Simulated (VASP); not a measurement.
# InBi (F-43m) in VASP: notebook

The runs below take InBi through single point, with r2SCAN.

Program: VASP 6.6.1. These are calculated values, not measurements. Logs are shortened: lines on timing, memory, paths and dates and some standing lists are left out, and cuts for length are marked.

## Step 1: The cell of the first run

It takes space group F-43m (No. 216, cubic). The conventional cell has a = 6.365 Å, b = 6.365 Å, c = 6.365 Å, α = 90.00°, β = 90.00°, γ = 90.00°. Within 3.6 Å of In (site symmetry -43m) lie 4 Bi at 2.76 Å. Within 3.6 Å of Bi (site symmetry -43m) lie 4 In at 2.76 Å.

## Step 2: Single point, r2SCAN

The input, POSCAR:

```
InBi
1.0
    0.0000000000      3.1822579049      3.1822579049
    3.1822579049      0.0000000000      3.1822579049
    3.1822579049      3.1822579049      0.0000000000
In Bi
1 1
Direct
    0.0000000000      0.0000000000      0.0000000000
    0.2500000000      0.2500000000      0.2500000000
```

The input, INCAR.step1:

```
ALGO     = Normal         # electronic algorithm
EDIFF    = 1E-4           # SCF threshold, eV
ENCUT    = 520            # plane-wave cutoff, eV
GGA      = PE             # functional
ISMEAR   = -1             # smearing method
LASPH    = T              # aspherical terms in the spheres
LCHARG   = F              # write CHGCAR
LREAL    = F              # projectors in reciprocal space
LWAVE    = T              # write WAVECAR
NBANDS   = 21             # bands
NELM     = 60             # most SCF steps
PREC     = Accurate       # precision mode
SIGMA    = 0.05           # smearing width, eV
```

The input, INCAR.step2:

```
ALGO     = Normal         # electronic algorithm
EDIFF    = 1E-7           # SCF threshold, eV
ENCUT    = 520            # plane-wave cutoff, eV
ISIF     = 2              # what is computed and relaxed
ISMEAR   = -1             # smearing method
ISTART   = 1            
LASPH    = T              # aspherical terms in the spheres
LCHARG   = F              # write CHGCAR
LMIXTAU  = T            
LREAL    = F              # projectors in reciprocal space
LWAVE    = F              # write WAVECAR
METAGGA  = R2SCAN         # meta-GGA
NBANDS   = 21             # bands
NELM     = 60             # most SCF steps
PREC     = Accurate       # precision mode
SIGMA    = 0.05           # smearing width, eV
```

The input, KPOINTS:

```
k-points
0
Gamma
  7 7 7
```

Potentials or basis: VASP PAW PBE potentials, release 64 (In_d, Bi_d).

Command:

```sh
> cat potpaw_PBE.64/In_d/POTCAR potpaw_PBE.64/Bi_d/POTCAR > POTCAR
> cp INCAR.step1 INCAR
> mpirun -np 1 vasp_std > vasp.out
> cp INCAR.step2 INCAR
> mpirun -np 1 vasp_std > vasp.out
```

OUTCAR:

```text
EDIFF = 1E-7
   ENCUT = 520
   ISIF = 2
   ISMEAR = -1
   ISTART = 1
   LASPH = T
   LREAL = F
   METAGGA = R2SCAN
   NELM = 60
   PREC = Accurate

 ion  position               nearest neighbor table
   1  0.000  0.000  0.000-   2 2.76   2 2.76   2 2.76   2 2.76
   2  0.250  0.250  0.250-   1 2.76   1 2.76   1 2.76   1 2.76

  LATTYP: Found a face centered cubic cell.
 ALAT       =     6.3645158098

  Lattice vectors:

 A1 = (   0.0000000000,   3.1822579049,   3.1822579049)
 A2 = (   3.1822579049,   0.0000000000,   3.1822579049)
 A3 = (   3.1822579049,   3.1822579049,   0.0000000000)

Analysis of symmetry for initial positions (statically):
=====================================================================
 Subroutine PRICEL returns:
 Original cell was already a primitive cell.

 Routine SETGRP: Setting up the symmetry group for a
 face centered cubic supercell.

 Subroutine GETGRP returns: Found 24 space group operations
 (whereof 24 operations were pure point group operations)
 out of a pool of 48 trial point group operations.

The static configuration has the point symmetry T_d .

Analysis of symmetry for dynamics (positions and initial velocities):
=====================================================================
 Subroutine PRICEL returns:
 Original cell was already a primitive cell.

 Routine SETGRP: Setting up the symmetry group for a
 face centered cubic supercell.

 Subroutine GETGRP returns: Found 24 space group operations
 (whereof 24 operations were pure point group operations)
 out of a pool of 48 trial point group operations.

The dynamic configuration has the point symmetry T_d .

 Subroutine INISYM returns: Found 24 space group operations
 (whereof 24 operations are pure point group operations),
 and found     1 'primitive' translations

----------------------------------------------------------------------------------------

                                     Primitive cell

  volume of cell :      64.4520

  direct lattice vectors                    reciprocal lattice vectors
     0.000000000  3.182257905  3.182257905    -0.157121143  0.157121143  0.157121143
     3.182257905  0.000000000  3.182257905     0.157121143 -0.157121143  0.157121143
     3.182257905  3.182257905  0.000000000     0.157121143  0.157121143 -0.157121143

  length of vectors
     4.500392288  4.500392288  4.500392288     0.272141803  0.272141803  0.272141803

  position of ions in fractional coordinates (direct lattice)
     0.000000000  0.000000000  0.000000000
     0.250000000  0.250000000  0.250000000

  ion indices of the primitive-cell ions
   primitive index   ion index
                 1           1
                 2           2

----------------------------------------------------------------------------------------

 KPOINTS: k-points

Automatic generation of k-mesh.
 Grid dimensions read from file:
 generate k-points for:    7    7    7

 Generating k-lattice:

  Cartesian coordinates                     Fractional coordinates (reciprocal lattice)
    -0.022445878  0.022445878  0.022445878     0.142857143  0.000000000  0.000000000
     0.022445878 -0.022445878  0.022445878     0.000000000  0.142857143  0.000000000
     0.022445878  0.022445878 -0.022445878     0.000000000  0.000000000  0.142857143

  Length of vectors
     0.038877400  0.038877400  0.038877400

  Shift w.r.t. Gamma in fractional coordinates (k-lattice)
     0.000000000  0.000000000  0.000000000

 Subroutine IBZKPT returns following result:
 ===========================================

 Found     20 irreducible k-points:

 Following reciprocal coordinates:
            Coordinates               Weight
  0.000000  0.000000  0.000000      1.000000
  0.142857  0.000000  0.000000      8.000000
  0.285714  0.000000  0.000000      8.000000
  0.428571  0.000000  0.000000      8.000000
  0.142857  0.142857  0.000000      6.000000
  0.285714  0.142857  0.000000     24.000000
[... 12 lines left out ...]
 -0.428571  0.428571  0.142857     24.000000
 -0.285714  0.428571  0.142857     24.000000
   k-points           NKPTS =     20   k-points in BZ     NKDIM =     20   number of bands    NBANDS=     21
   number of dos      NEDOS =    301   number of ions     NIONS =      2
   total plane-waves  NPLWV =  46656
   dimension x,y,z NGX =    36 NGY =   36 NGZ =   36
   dimension x,y,z NGXF=    72 NGYF=   72 NGZF=   72
   ions per type =               1   1
   NGX,Y,Z   is equivalent  to a cutoff of  13.30, 13.30, 13.30 a.u.
   NGXF,Y,Z  is equivalent  to a cutoff of  26.60, 26.60, 26.60 a.u.
 SYSTEM =  unknown system
   PREC   = accura    normal or accurate (medium, high low for compatibility)
   ISTART =      1    job   : 0-new  1-cont  2-samecut
   ICHARG =      0    charge: 1-file 2-atom 10-const
   ISPIN  =      1    spin polarized calculation?
   LNONCOLLINEAR =      F non collinear calculations
   LSORBIT =      F    spin-orbit coupling
   LASPH  =      T    aspherical Exc in radial PAW
[... 73 lines left out ...]
      3     -17.0609      2.00000
      4     -17.0003      2.00000
      5     -17.0003      2.00000
      6      -9.2876      2.00000
[... 13 lines left out ...]
     20      14.2294      0.00000
     21      14.2294      0.00000

 k-point     3 :       0.2857    0.0000    0.0000
  band No.  band energies     occupation
      1     -17.0619      2.00000
      2     -17.0590      2.00000
      3     -17.0590      2.00000
      4     -16.9982      2.00000
      5     -16.9982      2.00000
      6      -9.3503      2.00000
[... 13 lines left out ...]
     20      14.2982      0.00000
     21      14.2982      0.00000

 k-point     4 :       0.4286    0.0000    0.0000
  band No.  band energies     occupation
      1     -17.0621      2.00000
      2     -17.0574      2.00000
      3     -17.0574      2.00000
      4     -16.9965      2.00000
      5     -16.9965      2.00000
      6      -9.3952      2.00000
[... 13 lines left out ...]
     20      15.6195      0.00000
     21      15.6195      0.00000

 k-point     5 :       0.1429    0.1429    0.0000
  band No.  band energies     occupation
      1     -17.0636      2.00000
      2     -17.0596      2.00000
      3     -17.0596      2.00000
      4     -17.0015      2.00000
      5     -16.9985      2.00000
      6      -9.3045      2.00000
[... 13 lines left out ...]
     20      13.5314      0.00000
     21      15.7892      0.00000

 k-point     6 :       0.2857    0.1429    0.0000
  band No.  band energies     occupation
      1     -17.0643      2.00000
      2     -17.0580      2.00000
      3     -17.0575      2.00000
      4     -17.0008      2.00000
      5     -16.9958      2.00000
      6      -9.3549      2.00000
[... 13 lines left out ...]
     20      14.6304      0.00000
     21      15.3632      0.00000

 k-point     7 :       0.4286    0.1429    0.0000
  band No.  band energies     occupation
      1     -17.0632      2.00000
      2     -17.0574      2.00000
      3     -17.0561      2.00000
      4     -16.9987      2.00000
      5     -16.9943      2.00000
      6      -9.4005      2.00000
[... 13 lines left out ...]
     20      15.8156      0.00000
     21      16.2483      0.00000
[... 195 lines left out ...]
      1     -17.0691      2.00000
      2     -17.0521      2.00000
      3     -17.0514      2.00000
      4     -17.0026      2.00000
      5     -16.9876      2.00000
      6      -9.4541      2.00000
[... 13 lines left out ...]
     20      16.5870      0.00000
     21      18.1869      0.00000

 k-point    17 :       0.4286    0.2857    0.1429
  band No.  band energies     occupation
      1     -17.0648      2.00000
      2     -17.0566      2.00000
      3     -17.0556      2.00000
      4     -17.0002      2.00000
      5     -16.9934      2.00000
      6      -9.3978      2.00000
[... 13 lines left out ...]
     20      15.6581      0.00000
     21      16.4436      0.00000

 k-point    18 :      -0.4286    0.2857    0.1429
  band No.  band energies     occupation
      1     -17.0629      2.00000
      2     -17.0578      2.00000
      3     -17.0541      2.00000
      4     -16.9984      2.00000
      5     -16.9928      2.00000
      6      -9.4274      2.00000
[... 13 lines left out ...]
     20      15.8478      0.00000
     21      16.2254      0.00000

 k-point    19 :      -0.4286    0.4286    0.1429
  band No.  band energies     occupation
      1     -17.0671      2.00000
      2     -17.0546      2.00000
      3     -17.0517      2.00000
      4     -17.0012      2.00000
      5     -16.9893      2.00000
      6      -9.4458      2.00000
[... 13 lines left out ...]
     20      16.6482      0.00000
     21      17.9679      0.00000

 k-point    20 :      -0.2857    0.4286    0.1429
  band No.  band energies     occupation
      1     -17.0637      2.00000
      2     -17.0577      2.00000
      3     -17.0520      2.00000
      4     -16.9990      2.00000
      5     -16.9910      2.00000
      6      -9.4460      2.00000
[... 13 lines left out ...]
     20      16.2669      0.00000
     21      18.2240      0.00000

------------------------ aborting loop because EDIFF is reached ----------------------------------------

  FORCE on cell =-STRESS in cart. coord.  units (eV):
  Direction    XX          YY          ZZ          XY          YZ          ZX
  --------------------------------------------------------------------------------------
  -------------------------------------------------------------------------------------
  Total        4.0121559      4.0121559      4.0121559      0.0000000      0.0000000      0.0000000
  in kB       99.7360719     99.7360719     99.7360719      0.0000000      0.0000000      0.0000000
  external PRESSURE =      99.7360719 kB  Pullay stress =       0.0000000 kB

 VOLUME and BASIS-vectors are now :
 -----------------------------------------------------------------------------
  energy-cutoff  :      520.00
  volume of cell :       64.45
      direct lattice vectors                 reciprocal lattice vectors
     0.000000000  3.182257905  3.182257905    -0.157121143  0.157121143  0.157121143
     3.182257905  0.000000000  3.182257905     0.157121143 -0.157121143  0.157121143
     3.182257905  3.182257905  0.000000000     0.157121143  0.157121143 -0.157121143

 POSITION                                       TOTAL-FORCE (eV/Angst)
 -----------------------------------------------------------------------------------
      0.00000      0.00000      0.00000        -0.000000     -0.000000     -0.000000
      1.59113      1.59113      1.59113         0.000000      0.000000      0.000000
 -----------------------------------------------------------------------------------
    total drift:                               -0.000002     -0.000002     -0.000002

  FREE ENERGIE OF THE ION-ELECTRON SYSTEM (eV)
  ---------------------------------------------------
  free  energy   TOTEN  =       -80.9014090575 eV

  energy  without entropy=      -80.9007826078  energy(sigma->0) =      -80.90109583
```

Run time: 1.8 min. Hardware: 1 thread of Intel Xeon 6975P-C (Granite Rapids), shared host; peak memory 0.21 GiB.

Results:

| Item | Value |
| --- | --- |
| Free energy | -80.9014 eV |
| Pressure | 10.0 GPa |
| Band gap on the k mesh | zero (filled and empty bands touch) |

Caveat: the cell stands under pressure; the PAW data sets were made with another functional, which shifts forces and pressure a little; spin-orbit coupling is left out, which moves the levels of the heavy elements.

## Step 3: Single point, r2SCAN

This run uses another cell than the first one, of 34.67 Å³/atom.

The input, POSCAR:

```
InBi
1.0
    0.0000000000      3.2606995691      3.2606995691
    3.2606995691      0.0000000000      3.2606995691
    3.2606995691      3.2606995691      0.0000000000
In Bi
1 1
Direct
    0.0000000000      0.0000000000      0.0000000000
    0.2500000000      0.2500000000      0.2500000000
```

The input, INCAR.step1:

```
SYSTEM = InBi
ALGO = Normal ; EDIFF = 1E-4
ENCUT = 520 ; GGA = PE
ISMEAR = -1 ; LASPH = .TRUE.
LCHARG = .FALSE. ; LREAL = .FALSE.
LWAVE = .TRUE. ; NBANDS = 21
NELM = 80 ; PREC = Accurate
SIGMA = 0.05
```

The input, INCAR.step2:

```
SYSTEM = InBi
ALGO = Normal ; EDIFF = 1E-6
ENCUT = 520 ; ISIF = 2
ISMEAR = -1 ; ISTART = 1
LASPH = .TRUE. ; LCHARG = .FALSE.
LMIXTAU = .TRUE. ; LREAL = .FALSE.
LWAVE = .FALSE. ; METAGGA = R2SCAN
NBANDS = 21 ; NELM = 80
PREC = Accurate ; SIGMA = 0.05
```

The input, KPOINTS:

```
k-points
0
G
  7 7 7
  0 0 0
```

Potentials or basis: VASP PAW PBE potentials, release 64 (In_d, Bi_d).

Command:

```sh
> cat potpaw_PBE.64/In_d/POTCAR potpaw_PBE.64/Bi_d/POTCAR > POTCAR
> cp INCAR.step1 INCAR
> mpirun -np 1 vasp_std > vasp.out
> cp INCAR.step2 INCAR
> mpirun -np 1 vasp_std > vasp.out
```

It took 72 s on 1 thread of Intel Xeon 6975P-C (Granite Rapids), shared host; peak memory 0.22 GiB.

It converged, with:

* Free energy: -81.1262 eV
* Pressure: 5.0 GPa
* Band gap on the k mesh: zero (filled and empty bands touch)

Levels at points of the mesh, in eV from the Fermi level:
```
           k point  band 11  band 12  band 13  band 14  band 15  band 16  band 17  band 18
(0.00, 0.00, 0.00)   -12.66    -1.13    -0.03    -0.03    -0.03     3.09     3.09     3.09
```

Caveat: the cell stands under pressure; the PAW data sets were made with another functional, which shifts forces and pressure a little; spin-orbit coupling is left out, which moves the levels of the heavy elements.

## Step 4: Single point, r2SCAN

This run uses another cell than the first one, of 36.73 Å³/atom.

The input, POSCAR:

```
InBi
1.0
    0.0000000000      3.3239729842      3.3239729842
    3.3239729842      0.0000000000      3.3239729842
    3.3239729842      3.3239729842      0.0000000000
In Bi
1 1
Direct
    0.0000000000      0.0000000000      0.0000000000
    0.2500000000      0.2500000000      0.2500000000
```

The input, INCAR.step1:

```
  PREC = Accurate
  ENCUT = 520
  ISMEAR = -1
  SIGMA = 0.05
  LREAL = False
  LASPH = True
  NELM = 100
  NBANDS = 21
  GGA = PE
  ALGO = Normal
  EDIFF = 1E-4
  LWAVE = True
  LCHARG = False
```

The input, INCAR.step2:

```
  PREC = Accurate
  ENCUT = 520
  EDIFF = 1E-7
  ISMEAR = -1
  SIGMA = 0.05
  LREAL = False
  LASPH = True
  NELM = 100
  ALGO = Normal
  ISIF = 2
  LWAVE = False
  LCHARG = False
  METAGGA = R2SCAN
  LMIXTAU = True
  NBANDS = 21
  ISTART = 1
```

The input, KPOINTS:

```
regular mesh
0
Gamma
  7 7 7
```

Command:

```sh
> cat potpaw_PBE.64/In_d/POTCAR potpaw_PBE.64/Bi_d/POTCAR > POTCAR
> cp INCAR.step1 INCAR
> mpirun -np 1 vasp_std > vasp.out
> cp INCAR.step2 INCAR
> mpirun -np 1 vasp_std > vasp.out
```

Run time: 99 s. Hardware: 1 thread of Intel Xeon 6975P-C (Granite Rapids), shared host; peak memory 0.22 GiB.

Results (log left out):

```
Free energy            : -81.2149 eV
Pressure               : 2.0 GPa
Band gap on the k mesh : zero (filled and empty bands touch)
```

Levels at points of the mesh, in eV from the Fermi level:
```csv
k point,band 11,band 12,band 13,band 14,band 15,band 16,band 17,band 18
"(0.00, 0.00, 0.00)",-12.28,-1.39,-0.01,-0.01,-0.01,3.10,3.10,3.10
```

Caveat: the PAW data sets were made with another functional, which shifts forces and pressure a little; spin-orbit coupling is left out, which moves the levels of the heavy elements.

## Step 5: Single point, r2SCAN

This run uses another cell than the first one, of 38.53 Å³/atom.

The input, POSCAR:

```
InBi
1.0
    0.0000000000      3.3775666733      3.3775666733
    3.3775666733      0.0000000000      3.3775666733
    3.3775666733      3.3775666733      0.0000000000
In Bi
1 1
Direct
    0.0000000000      0.0000000000      0.0000000000
    0.2500000000      0.2500000000      0.2500000000
```

The input, INCAR.step1:

```
PREC = Accurate ; ENCUT = 520
ISMEAR = -1 ; SIGMA = 0.05
LREAL = F ; LASPH = T
NELM = 100 ; NBANDS = 21
GGA = PE ; ALGO = Normal
EDIFF = 1E-4 ; LWAVE = T
LCHARG = F
```

The input, INCAR.step2:

```
PREC = Accurate ; ENCUT = 520
EDIFF = 1E-7 ; ISMEAR = -1
SIGMA = 0.05 ; LREAL = F
LASPH = T ; NELM = 100
ALGO = Normal ; ISIF = 2
LWAVE = F ; LCHARG = F
METAGGA = R2SCAN ; LMIXTAU = T
NBANDS = 21 ; ISTART = 1
```

KPOINTS is that of step 4.

Command:

```sh
> cat potpaw_PBE.64/In_d/POTCAR potpaw_PBE.64/Bi_d/POTCAR > POTCAR
> cp INCAR.step1 INCAR
> mpirun -np 1 vasp_std > vasp.out
> cp INCAR.step2 INCAR
> mpirun -np 1 vasp_std > vasp.out
```

Wall time 1.7 min (1 thread of Intel Xeon 6975P-C (Granite Rapids), shared host); peak memory 0.22 GiB.

It converged, with:

| Quantity | Value |
| --- | --- |
| Free energy | -81.2375 eV |
| Pressure | 0.0 GPa |
| Band gap on the k mesh | zero (filled and empty bands touch) |

Levels at points of the mesh, in eV from the Fermi level:
| k point | band 10 | band 11 | band 12 | band 13 | band 14 | band 15 | band 16 | band 17 | band 18 | band 19 |
| --- | --- | --- | --- | --- | --- | --- | --- | --- | --- | --- |
| (0.00, 0.00, 0.00) | -15.08 | -11.98 | -1.59 | 0.02 | 0.02 | 0.02 | 3.11 | 3.11 | 3.11 | 5.43 |

Caveat: the PAW data sets were made with another functional, which shifts forces and pressure a little; spin-orbit coupling is left out, which moves the levels of the heavy elements.

## Step 6: Overview

```tsv
cell	gap on the mesh (eV)	pressure (GPa)
a = 4.500 Å, angles 60.0°, 2 atoms	none	10.0
a = 4.611 Å, angles 60.0°, 2 atoms	none	5.0
a = 4.701 Å, angles 60.0°, 2 atoms	none	2.0
a = 4.777 Å, angles 60.0°, 2 atoms	none	0.0
```

Alike in all rows: task single point; level r2SCAN; potentials or basis VASP PAW PBE potentials, release 64 (In_d, Bi_d); no spin polarisation; k mesh 7 × 7 × 7; cutoff (eV) 520; smearing fermi-dirac 0.05 eV.

Caveats: the PAW data sets were made with another functional, which shifts forces and pressure a little; spin-orbit coupling is left out, which moves the levels of the heavy elements; the cell stands under pressure (at least some runs).

Total energies depend on the potentials used, so only differences within one code and one set of settings carry meaning.
